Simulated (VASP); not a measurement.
# Ta2O5 (C2) in VASP: a series of runs

Ta2O5 is run at these levels: r2SCAN; tasks: single point.

All numbers are computed with VASP 6.6.1; they aren't measurements. Logs are shortened: lines on timing, memory, paths and dates and some standing lists are left out, and cuts for length are marked.

## (1) The cell of the first run

Symmetry: C2, No. 5, monoclinic system. Conventional cell: a = 6.119 Å, b = 5.206 Å, c = 5.654 Å, α = 90.00°, β = 119.32°, γ = 90.00°. Within 2.5 Å of Ta (site symmetry 1) lie 7 O at 1.85 to 2.38 Å. Within 2.6 Å of O (site symmetry 1) lie 3 Ta at 1.94 to 2.38 Å and 5 O at 2.27 to 2.52 Å. Within 2.6 Å of O (site symmetry 1) lie 2 Ta at 1.85 to 1.98 Å and 4 O at 2.40 to 2.54 Å. O (site symmetry 2) has 4 Ta at 2.15 to 2.37 Å and 6 O at 2.34 to 2.54 Å within 2.8 Å.

## (2) Single point, r2SCAN (strain +0.015 along x and y, -0.030 along z)

File POSCAR:

```
Ta2O5
1.0
    3.0592724786     -2.6031194617      0.0078131216
    3.0592724786      2.6031194617      0.0078131216
   -2.7817228297      0.0000000000      4.9226720239
Ta O
2 5
Direct
    0.2283136835      0.1530344410      0.2937755656
    0.8469655590      0.7716863165      0.7062244344
    0.6330858335      0.2167974832      0.6478207565
    0.2364297572      0.1138242488      0.9596519125
    0.2768258988      0.7231741012      0.5000000000
    0.8861757512      0.7635702428      0.0403480875
    0.7832025168      0.3669141665      0.3521792435
```

File INCAR.step1:

```
SYSTEM = Ta2O5
PREC     = Accurate       ! precision mode
ENCUT    = 520            ! plane-wave cutoff, eV
ISMEAR   = 0              ! smearing method
SIGMA    = 0.05           ! smearing width, eV
LREAL    = .False.        ! projectors in reciprocal space
LASPH    = .True.         ! aspherical terms in the spheres
NELM     = 60             ! most SCF steps
NBANDS   = 35             ! bands
GGA      = PE             ! functional
ALGO     = Normal         ! electronic algorithm
EDIFF    = 1E-4           ! SCF threshold, eV
LWAVE    = .True.         ! write WAVECAR
LCHARG   = .False.        ! write CHGCAR
```

File INCAR.step2:

```
SYSTEM = Ta2O5
PREC     = Accurate       ! precision mode
ENCUT    = 520            ! plane-wave cutoff, eV
EDIFF    = 1E-6           ! SCF threshold, eV
ISMEAR   = 0              ! smearing method
SIGMA    = 0.05           ! smearing width, eV
LREAL    = .False.        ! projectors in reciprocal space
LASPH    = .True.         ! aspherical terms in the spheres
NELM     = 60             ! most SCF steps
ALGO     = Normal         ! electronic algorithm
ISIF     = 2              ! what is computed and relaxed
LWAVE    = .False.        ! write WAVECAR
LCHARG   = .False.        ! write CHGCAR
METAGGA  = R2SCAN         ! meta-GGA
LMIXTAU  = .True.       
NBANDS   = 35             ! bands
ISTART   = 1
```

File KPOINTS:

```
regular mesh
0
Gamma
  6 6 6
  0 0 0
```

Potentials or basis: VASP PAW PBE potentials, release 64 (Ta_pv, O).

On the command line:

```
$ cat potpaw_PBE.64/Ta_pv/POTCAR potpaw_PBE.64/O/POTCAR > POTCAR
$ cp INCAR.step1 INCAR
$ mpirun -np 1 vasp_std > vasp.out
$ cp INCAR.step2 INCAR
$ mpirun -np 1 vasp_std > vasp.out
```

OUTCAR:

```text
SYSTEM = Ta2O5
   PREC = Accurate
   ENCUT = 520
   EDIFF = 1E-6
   ISMEAR = 0
   LREAL = .False.
   LASPH = .True.
   NELM = 60
   ISIF = 2
   METAGGA = R2SCAN
   ISTART = 1

 ion  position               nearest neighbor table
   1  0.228  0.153  0.294-   4 1.85   7 1.94   6 1.98   3 2.01   5 2.15   5 2.37   7 2.38   2 2.98
                             2 3.33   2 3.33   2 3.33
   2  0.847  0.772  0.706-   6 1.85   3 1.94   4 1.98   7 2.01   5 2.15   5 2.37   3 2.38   1 2.98
                             1 3.33   1 3.33   1 3.33
   3  0.633  0.217  0.648-   2 1.94   1 2.01   2 2.38
   4  0.236  0.114  0.960-   1 1.85   2 1.98
   5  0.277  0.723  0.500-   2 2.15   1 2.15   2 2.37   1 2.37
   6  0.886  0.764  0.040-   2 1.85   1 1.98
   7  0.783  0.367  0.352-   1 1.94   2 2.01   1 2.38

  LATTYP: Found a base centered monoclinic cell.
 ALAT       =     6.1185649112
 B/A-ratio  =     0.8508921616
 C/A-ratio  =     0.9241157602
 COS(beta)  =    -0.4897441229

  Lattice vectors:

 A1 = (   3.0592724786,  -2.6031194617,   0.0078131216)
 A2 = (   3.0592724786,   2.6031194617,   0.0078131216)
 A3 = (  -2.7817228297,   0.0000000000,   4.9226720239)

Analysis of symmetry for initial positions (statically):
=====================================================================
 Subroutine PRICEL returns:
 Original cell was already a primitive cell.

 Routine SETGRP: Setting up the symmetry group for a
 base centered monoclinic supercell.

 Subroutine GETGRP returns: Found  2 space group operations
 (whereof  2 operations were pure point group operations)
 out of a pool of  4 trial point group operations.

The static configuration has the point symmetry C_2 .

Analysis of symmetry for dynamics (positions and initial velocities):
=====================================================================
 Subroutine PRICEL returns:
 Original cell was already a primitive cell.

 Routine SETGRP: Setting up the symmetry group for a
 base centered monoclinic supercell.

 Subroutine GETGRP returns: Found  2 space group operations
 (whereof  2 operations were pure point group operations)
 out of a pool of  4 trial point group operations.

The dynamic configuration has the point symmetry C_2 .

 Subroutine INISYM returns: Found  2 space group operations
 (whereof  2 operations are pure point group operations),
 and found     1 'primitive' translations

[... 109 lines left out ...]
   NFREE  =      0    steps in history (QN), initial steepest desc. (CG)
   ISIF   =      2    stress and relaxation
   ISYM   =      2    0-nonsym 1-usesym 2-fastsym
   POTIM  = 0.5000    time-step for ionic-motion
   TEBEG  =    0.0;   TEEND  =   0.0 temperature during run
   PSTRESS=    0.0 pullay stress
   NELECT =      52.0000    total number of electrons
   NUPDOWN=      -1.0000    fix difference up-down
   EMIN   =  10.00;   EMAX   =-10.00  energy-range for DOS
   EFERMI =   0.00;   METHOD = LEGACY
   ISMEAR =     0;   SIGMA  =   0.05  broadening in eV -4-tet -1-fermi 0-gaus
   EFERMI_NEDOS =   21; number of points for ismear=-14 and -15
   IALGO  =     38    algorithm
   IMIX   =      4    mixing-type and parameters
     AMIX     =   0.40;   BMIX     =  1.00
     AMIX_MAG =   1.60;   BMIX_MAG =  1.00
  volume/ion in A,a.u.               =      11.22        75.70
  Fermi-wavevector in a.u.,A,eV,Ry     =   1.426985  2.696611 27.705362  2.036287
  Thomas-Fermi vector in A             =   2.547203
   LORBIT       =      0    0 simple, 1 ext, 2 COOP (PROOUT), +10 PAW based schemes
   METAGGA = R2SCAN    functional components
   LHFCALC =     F    Hartree Fock is set to
   AEXX    =    0.0000 exact exchange contribution
   IVDW    =     0    specifies the selected vdW correction
   LEPSILON=     F    determine dielectric tensor
   LRPA    =     F    only Hartree local field effects (RPA)
 non-spin polarized calculation
 Gauss-broadening in eV      SIGMA  =   0.05
  energy-cutoff  :      520.00
  volume of cell :       78.52
 maximum number of plane-waves:      2136
 NGX is ok and might be reduce to    30
   NGX = 15   NGY = 15   NGZ = 21

 number of electron      52.0000001 magnetization

 Free energy of the ion-electron system (eV)
  ---------------------------------------------------
  ext. energy  EPLUGINS =         0.00000000
  ---------------------------------------------------
  free energy    TOTEN  =      -145.57561381 eV

  energy without entropy =     -145.57561381  energy(sigma->0) =     -145.57561381

 E-fermi :   3.1543     XC(G=0): -12.0981

 val. band max:        2.9277862610   @ k =   0.0000   0.0000   0.0000
 cond. band min:       5.7611433066   @ k =   0.5000  -0.0000   0.0000
 fundamental gap:      2.8333570456
 Fermi energy:         3.1542865666

 k-point     1 :       0.0000    0.0000    0.0000
  band No.  band energies     occupation
      1     -33.3523      2.00000
      2     -33.0524      2.00000
      3     -32.9421      2.00000
      4     -32.9020      2.00000
      5     -32.8478      2.00000
      6     -32.6835      2.00000
[... 901 lines left out ...]
     34      10.1436      0.00000
     35      10.7410      0.00000

 [... further k-points ...]

------------------------ aborting loop because EDIFF is reached ----------------------------------------

  FORCE on cell =-STRESS in cart. coord.  units (eV):
  Direction    XX          YY          ZZ          XY          YZ          ZX
  --------------------------------------------------------------------------------------
  -------------------------------------------------------------------------------------
  Total        0.6856895     -0.5290138      8.3762406      0.0000000      0.0000000     -0.2534566
  in kB       13.9916406    -10.7946389    170.9189665      0.0000000      0.0000000     -5.1718355
  external PRESSURE =      58.0386561 kB  Pullay stress =       0.0000000 kB

 VOLUME and BASIS-vectors are now :
 -----------------------------------------------------------------------------
  energy-cutoff  :      520.00
  volume of cell :       78.52
      direct lattice vectors                 reciprocal lattice vectors
     3.059272479 -2.603119462  0.007813122     0.163202021 -0.192077239  0.092222839
     3.059272479  2.603119462  0.007813122     0.163202021  0.192077239  0.092222839
    -2.781722830  0.000000000  4.922672024    -0.000518059  0.000000000  0.202848961

 POSITION                                       TOTAL-FORCE (eV/Angst)
 -----------------------------------------------------------------------------------
      0.34945     -0.19596      1.44914        -0.221373      0.575851      1.643259
      2.98738     -0.19596      3.48916         0.221373      0.575851     -1.643259
      0.79797     -1.08365      3.19565        -0.331428     -0.379171      0.266768
     -1.59796     -0.31916      4.72679         0.368626     -0.011765     -0.580672
      1.66841      1.16190      2.46915        -0.000000     -0.369831      0.000000
      4.93479     -0.31916      0.21151        -0.368626     -0.011765      0.580672
      2.53886     -1.08365      1.74265         0.331428     -0.379171     -0.266768
 -----------------------------------------------------------------------------------
    total drift:                               -0.000000     -0.001433      0.000000

  FREE ENERGIE OF THE ION-ELECTRON SYSTEM (eV)
  ---------------------------------------------------
  free  energy   TOTEN  =      -145.5756138119 eV

  energy  without entropy=     -145.5756138119  energy(sigma->0) =     -145.57561381
```

OUTCAR.step1:

```text
SYSTEM = Ta2O5
   PREC = Accurate
   ENCUT = 520
   ISMEAR = 0
   LREAL = .False.
   LASPH = .True.
[... 1158 lines left out ...]
      1.66841      1.16190      2.46915        -0.000000     -0.233607      0.000000
      4.93479     -0.31916      0.21151        -0.690629     -0.040621      0.729550
      2.53886     -1.08365      1.74265         0.218413     -0.262964     -0.406023
 -----------------------------------------------------------------------------------
    total drift:                               -0.000000      0.000860      0.000000

  FREE ENERGIE OF THE ION-ELECTRON SYSTEM (eV)
  ---------------------------------------------------
  free  energy   TOTEN  =       -65.2750676597 eV

  energy  without entropy=      -65.2750676597  energy(sigma->0) =      -65.27506766
```

Wall time 11 min (1 thread of Intel Xeon Platinum 8259CL at 2.50GHz (Skylake/Cascade Lake), shared host); peak memory 0.29 GiB.

What came out:

| Item | Value |
| --- | --- |
| Free energy | -145.5756 eV |
| Pressure | 5.8 GPa |
| Largest force | 1.755 eV/Å |
| Band gap on the k mesh | 2.83 eV (least direct gap 3.31 eV) |

Forces in eV/Å, atoms in the order of the input:
```
Ta  -0.221  0.576  1.643
Ta   0.221  0.576 -1.643
O   -0.331 -0.379  0.267
O    0.369 -0.012 -0.581
O    0.000 -0.370  0.000
O   -0.369 -0.012  0.581
O    0.331 -0.379 -0.267
```

Stress tensor (GPa, compression positive):
```
 1.40  0.00 -0.52
 0.00 -1.08  0.00
-0.52  0.00 17.09
```

Caveat: the cell differs from its parent crystal (strain +0.015 along x and y, -0.030 along z); the cell stands under pressure; the PAW data sets were made with another functional, which shifts forces and pressure a little; spin-orbit coupling is left out, which moves the levels of the heavy elements.

(Part 1 of 2 ends here.)
